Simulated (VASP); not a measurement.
# CdPd (P4mm) in VASP: single point with r2SCAN

Aim: the single point of CdPd with r2SCAN.

All numbers are computed with VASP 6.6.1; they aren't measurements. Logs are shortened: lines on timing, memory, paths and dates and some standing lists are left out, and cuts for length are marked.

### 1 The cell of the first run

It takes space group P4mm (No. 99, tetragonal). Conventional cell: a = 3.028 Å, b = 3.028 Å, c = 3.631 Å, α = 90.00°, β = 90.00°, γ = 90.00°. Cd (site symmetry 4mm) has 8 Pd at 2.68 to 2.94 Å and 6 Cd at 3.03 to 3.63 Å within 3.7 Å. Within 3.7 Å of Pd (site symmetry 4mm) lie 8 Cd at 2.68 to 2.94 Å and 6 Pd at 3.03 to 3.63 Å.

### 2 Single point, r2SCAN

Contents of POSCAR:

```
CdPd
1.0
    3.0276000000      0.0000000000      0.0000000000
    0.0000000000      3.0276000000      0.0000000000
    0.0000000000      0.0000000000      3.6310000000
Cd Pd
1 1
Direct
    0.0000000000      0.0000000000      0.0000000000
    0.5000000000      0.5000000000      0.5550812448
```

Contents of INCAR.step1:

```
ALGO     = Normal         # electronic algorithm
EDIFF    = 1E-5           # SCF threshold, eV
ENCUT    = 600            # plane-wave cutoff, eV
GGA      = PE             # functional
GGA_COMPAT= False        
ISMEAR   = 0              # smearing method
LASPH    = True           # aspherical terms in the spheres
LCHARG   = False          # write CHGCAR
LREAL    = False          # projectors in reciprocal space
LWAVE    = True           # write WAVECAR
NBANDS   = 26             # bands
NELM     = 120            # most SCF steps
PREC     = Accurate       # precision mode
SIGMA    = 0.15           # smearing width, eV
```

Contents of INCAR.step2:

```
ALGO     = Normal         # electronic algorithm
EDIFF    = 1E-6           # SCF threshold, eV
ENCUT    = 600            # plane-wave cutoff, eV
GGA_COMPAT= False        
ISIF     = 2              # what is computed and relaxed
ISMEAR   = 0              # smearing method
ISTART   = 1            
LASPH    = True           # aspherical terms in the spheres
LCHARG   = True           # write CHGCAR
LELF     = True           # ELF
LMIXTAU  = True         
LREAL    = False          # projectors in reciprocal space
LVHAR    = True         
LWAVE    = False          # write WAVECAR
METAGGA  = R2SCAN         # meta-GGA
NBANDS   = 26             # bands
NELM     = 120            # most SCF steps
PREC     = Accurate       # precision mode
SIGMA    = 0.15           # smearing width, eV
```

Contents of KPOINTS:

```
k-points
0
Gamma
  16 16 14
```

Potentials or basis: VASP PAW PBE potentials, release 64 (Cd_sv_GW, Pd_sv_GW).

The run is started by

```console
> cat potpaw_PBE.64/Cd_sv_GW/POTCAR potpaw_PBE.64/Pd_sv_GW/POTCAR > POTCAR
> cp INCAR.step1 INCAR
> mpirun -np 1 vasp_std > vasp.out
> cp INCAR.step2 INCAR
> mpirun -np 1 vasp_std > vasp.out
```

OUTCAR:

```text
EDIFF = 1E-6
   ENCUT = 600
   ISIF = 2
   ISMEAR = 0
   ISTART = 1
   LASPH = True
   LREAL = False
   METAGGA = R2SCAN
   NELM = 120
   PREC = Accurate

 ion  position               nearest neighbor table
   1  0.000  0.000  0.000-
   2  0.500  0.500  0.555-

  LATTYP: Found a simple tetragonal cell.
 ALAT       =     3.0276000000
 C/A-ratio  =     1.1992997754

  Lattice vectors:

 A1 = (   3.0276000000,   0.0000000000,   0.0000000000)
 A2 = (   0.0000000000,   3.0276000000,   0.0000000000)
 A3 = (   0.0000000000,   0.0000000000,   3.6310000000)

Analysis of symmetry for initial positions (statically):
=====================================================================
 Subroutine PRICEL returns:
 Original cell was already a primitive cell.

 Routine SETGRP: Setting up the symmetry group for a
 simple tetragonal supercell.

 Subroutine GETGRP returns: Found  8 space group operations
 (whereof  8 operations were pure point group operations)
 out of a pool of 16 trial point group operations.

The static configuration has the point symmetry C_4v.

Analysis of symmetry for dynamics (positions and initial velocities):
=====================================================================
 Subroutine PRICEL returns:
 Original cell was already a primitive cell.

 Routine SETGRP: Setting up the symmetry group for a
 simple tetragonal supercell.

 Subroutine GETGRP returns: Found  8 space group operations
 (whereof  8 operations were pure point group operations)
 out of a pool of 16 trial point group operations.

The dynamic configuration has the point symmetry C_4v.

 Subroutine INISYM returns: Found  8 space group operations
 (whereof  8 operations are pure point group operations),
 and found     1 'primitive' translations

----------------------------------------------------------------------------------------

                                     Primitive cell

  volume of cell :      33.2831

  direct lattice vectors                    reciprocal lattice vectors
     3.027600000  0.000000000  0.000000000     0.330294623  0.000000000  0.000000000
     0.000000000  3.027600000  0.000000000     0.000000000  0.330294623  0.000000000
     0.000000000  0.000000000  3.631000000     0.000000000  0.000000000  0.275406224

  length of vectors
     3.027600000  3.027600000  3.631000000     0.330294623  0.330294623  0.275406224

  position of ions in fractional coordinates (direct lattice)
     0.000000000  0.000000000  0.000000000
     0.500000000  0.500000000  0.555081245

  ion indices of the primitive-cell ions
   primitive index   ion index
                 1           1
                 2           2

----------------------------------------------------------------------------------------

 KPOINTS: k-points

Automatic generation of k-mesh.
 Grid dimensions read from file:
 generate k-points for:   16   16   14

 Generating k-lattice:

  Cartesian coordinates                     Fractional coordinates (reciprocal lattice)
     0.020643414  0.000000000  0.000000000     0.062500000  0.000000000  0.000000000
     0.000000000  0.020643414  0.000000000     0.000000000  0.062500000  0.000000000
     0.000000000  0.000000000  0.019671873     0.000000000  0.000000000  0.071428571

  Length of vectors
     0.020643414  0.020643414  0.019671873

  Shift w.r.t. Gamma in fractional coordinates (k-lattice)
     0.000000000  0.000000000  0.000000000

 Subroutine IBZKPT returns following result:
 ===========================================

 Found    360 irreducible k-points:

 Following reciprocal coordinates:
            Coordinates               Weight
  0.000000  0.000000  0.000000      1.000000
  0.062500  0.000000  0.000000      4.000000
  0.125000  0.000000  0.000000      4.000000
  0.187500  0.000000  0.000000      4.000000
  0.250000  0.000000  0.000000      4.000000
  0.312500  0.000000  0.000000      4.000000
[... 16 lines left out ...]
  0.437500  0.125000  0.000000      8.000000
  0.500000  0.125000  0.000000      4.000000
 [... further k-points ...]
   k-points           NKPTS =    360   k-points in BZ     NKDIM =    360   number of bands    NBANDS=     26
   number of dos      NEDOS =    301   number of ions     NIONS =      2
   total plane-waves  NPLWV =  17280
   dimension x,y,z NGX =    24 NGY =   24 NGZ =   30
   dimension x,y,z NGXF=    48 NGYF=   48 NGZF=   60
   ions per type =               1   1
   NGX,Y,Z   is equivalent  to a cutoff of  13.18, 13.18, 13.74 a.u.
   NGXF,Y,Z  is equivalent  to a cutoff of  26.36, 26.36, 27.47 a.u.
 SYSTEM =  unknown system
   PREC   = accura    normal or accurate (medium, high low for compatibility)
   ISTART =      1    job   : 0-new  1-cont  2-samecut
   ICHARG =      0    charge: 1-file 2-atom 10-const
   ISPIN  =      1    spin polarized calculation?
   LNONCOLLINEAR =      F non collinear calculations
   LSORBIT =      F    spin-orbit coupling
   LASPH  =      T    aspherical Exc in radial PAW
   ENCUT  =  600.0 eV  44.10 Ry    6.64 a.u.   6.05  6.05  7.25*2*pi/ulx,y,z
   NELM   =    120;   NELMIN=  2; NELMDL=  0     # of ELM steps
   EDIFF  = 0.1E-05   stopping-criterion for ELM
   LREAL  =      F    real-space projection
   EDIFFG = 0.1E-04   stopping-criterion for IOM
   NSW    =      0    number of steps for IOM
   IBRION =     -1    ionic relax: 0-MD 1-quasi-New 2-CG
   NFREE  =      0    steps in history (QN), initial steepest desc. (CG)
   ISIF   =      2    stress and relaxation
   ISYM   =      2    0-nonsym 1-usesym 2-fastsym
   POTIM  = 0.5000    time-step for ionic-motion
   TEBEG  =    0.0;   TEEND  =   0.0 temperature during run
   PSTRESS=    0.0 pullay stress
   NELECT =      38.0000    total number of electrons
   NUPDOWN=      -1.0000    fix difference up-down
   EMIN   =  10.00;   EMAX   =-10.00  energy-range for DOS
   EFERMI =   0.00;   METHOD = LEGACY
   ISMEAR =     0;   SIGMA  =   0.15  broadening in eV -4-tet -1-fermi 0-gaus
   EFERMI_NEDOS =   21; number of points for ismear=-14 and -15
   IALGO  =     38    algorithm
   IMIX   =      4    mixing-type and parameters
     AMIX     =   0.40;   BMIX     =  1.00
     AMIX_MAG =   1.60;   BMIX_MAG =  1.00
  volume/ion in A,a.u.               =      16.64       112.30
  Fermi-wavevector in a.u.,A,eV,Ry     =   1.711046  3.233408 39.833470  2.927677
  Thomas-Fermi vector in A             =   2.789232
   LORBIT       =      0    0 simple, 1 ext, 2 COOP (PROOUT), +10 PAW based schemes
   METAGGA = R2SCAN    functional components
   LHFCALC =     F    Hartree Fock is set to
   AEXX    =    0.0000 exact exchange contribution
   IVDW    =     0    specifies the selected vdW correction
   LEPSILON=     F    determine dielectric tensor
   LRPA    =     F    only Hartree local field effects (RPA)
 non-spin polarized calculation
 Gauss-broadening in eV      SIGMA  =   0.15
  energy-cutoff  :      600.00
  volume of cell :       33.28
 maximum number of plane-waves:      1136
   NGX = 13   NGY = 13   NGZ = 15

 number of electron      37.9999981 magnetization

 Free energy of the ion-electron system (eV)
  ---------------------------------------------------
  ext. energy  EPLUGINS =         0.00000000
  ---------------------------------------------------
  free energy    TOTEN  =       -42.39378047 eV

  energy without entropy =      -42.38752372  energy(sigma->0) =      -42.39065209

 E-fermi :   8.1253     XC(G=0): -13.6288

 val. band max:        8.1105217630   @ k =   0.5000   0.1250   0.4286
 cond. band min:       8.1285258375   @ k =   0.2500   0.1875   0.4286
 fundamental gap:      0.0180040745
 Fermi energy:         8.1252762785

 k-point     1 :       0.0000    0.0000    0.0000
  band No.  band energies     occupation
      1     -97.5410      2.00000
      2     -78.6191      2.00000
      3     -57.6809      2.00000
      4     -57.6809      2.00000
      5     -57.6584      2.00000
      6     -43.5690      2.00000
[... 18 lines left out ...]
     25      23.6045      0.00000
     26      24.6918      0.00000

 k-point     2 :       0.0625    0.0000    0.0000
  band No.  band energies     occupation
      1     -97.5410      2.00000
      2     -78.6189      2.00000
      3     -57.6822      2.00000
      4     -57.6809      2.00000
      5     -57.6583      2.00000
      6     -43.5687      2.00000
[... 18 lines left out ...]
     25      24.1071      0.00000
     26      24.7432      0.00000

 k-point     3 :       0.1250    0.0000    0.0000
  band No.  band energies     occupation
      1     -97.5408      2.00000
      2     -78.6183      2.00000
      3     -57.6857      2.00000
      4     -57.6806      2.00000
      5     -57.6581      2.00000
      6     -43.5681      2.00000
[... 18 lines left out ...]
     25      24.6946      0.00000
     26      25.6987      0.00000

 k-point     4 :       0.1875    0.0000    0.0000
  band No.  band energies     occupation
      1     -97.5405      2.00000
      2     -78.6175      2.00000
      3     -57.6905      2.00000
      4     -57.6802      2.00000
      5     -57.6576      2.00000
      6     -43.5670      2.00000
[... 18 lines left out ...]
     25      24.5930      0.00000
     26      25.0985      0.00000
[... 496 lines left out ...]
      1     -97.5393      2.00000
      2     -78.6138      2.00000
      3     -57.7070      2.00000
      4     -57.6835      2.00000
      5     -57.6558      2.00000
      6     -43.5750      2.00000
[... 18 lines left out ...]
     25      22.1402      0.00000
     26      22.6794      0.00000

 k-point    23 :       0.4375    0.1250    0.0000
  band No.  band energies     occupation
      1     -97.5391      2.00000
      2     -78.6132      2.00000
      3     -57.7102      2.00000
      4     -57.6832      2.00000
      5     -57.6555      2.00000
      6     -43.5839      2.00000
[... 18 lines left out ...]
     25      21.1100      0.00000
     26      21.7423      0.00000

 k-point    24 :       0.5000    0.1250    0.0000
  band No.  band energies     occupation
      1     -97.5391      2.00000
      2     -78.6130      2.00000
      3     -57.7115      2.00000
      4     -57.6831      2.00000
      5     -57.6554      2.00000
      6     -43.5872      2.00000
[... 18 lines left out ...]
     25      20.2739      0.00000
     26      21.3888      0.00000

 [... further k-points ...]

------------------------ aborting loop because EDIFF is reached ----------------------------------------

  FORCE on cell =-STRESS in cart. coord.  units (eV):
  Direction    XX          YY          ZZ          XY          YZ          ZX
  --------------------------------------------------------------------------------------
  -------------------------------------------------------------------------------------
  Total        0.9267777      0.9267777      0.7208905      0.0000000      0.0000000      0.0000000
  in kB       44.6131546     44.6131546     34.7021701      0.0000000      0.0000000      0.0000000
  external PRESSURE =      41.3094931 kB  Pullay stress =       0.0000000 kB

 VOLUME and BASIS-vectors are now :
 -----------------------------------------------------------------------------
  energy-cutoff  :      600.00
  volume of cell :       33.28
      direct lattice vectors                 reciprocal lattice vectors
     3.027600000  0.000000000  0.000000000     0.330294623  0.000000000  0.000000000
     0.000000000  3.027600000  0.000000000     0.000000000  0.330294623  0.000000000
     0.000000000  0.000000000  3.631000000     0.000000000  0.000000000  0.275406224

 POSITION                                       TOTAL-FORCE (eV/Angst)
 -----------------------------------------------------------------------------------
      0.00000      0.00000      0.00000         0.000000      0.000000      1.372487
      1.51380      1.51380      2.01550        -0.000000     -0.000000     -1.372487
 -----------------------------------------------------------------------------------
    total drift:                                0.000000      0.000000     -0.000539

  FREE ENERGIE OF THE ION-ELECTRON SYSTEM (eV)
  ---------------------------------------------------
  free  energy   TOTEN  =       -42.3937804686 eV

  energy  without entropy=      -42.3875237153  energy(sigma->0) =      -42.39065209
```

It took 7.7 min on 1 thread of AMD EPYC 9R45 (Zen 5), shared host; peak memory 0.56 GiB.

What came out:

* Free energy: -42.3938 eV
* Pressure: 4.1 GPa
* Largest force: 1.372 eV/Å
* Band gap on the k mesh: zero (bands 19 and 20 overlap by 6.07 eV)

Forces on the atoms (eV/Å):
```
Cd   0.000  0.000  1.372
Pd   0.000  0.000 -1.372
```

Stress tensor (GPa, compression positive):
```
4.46 0.00 0.00
0.00 4.46 0.00
0.00 0.00 3.47
```

Caveat: the cell differs from its parent crystal (all Pd atoms moved -0.200 Å, as atom 2 towards its neighbour atom 2 (Pd) at 3.631 Å); the cell stands under pressure; the PAW data sets were made with another functional, which shifts forces and pressure a little.
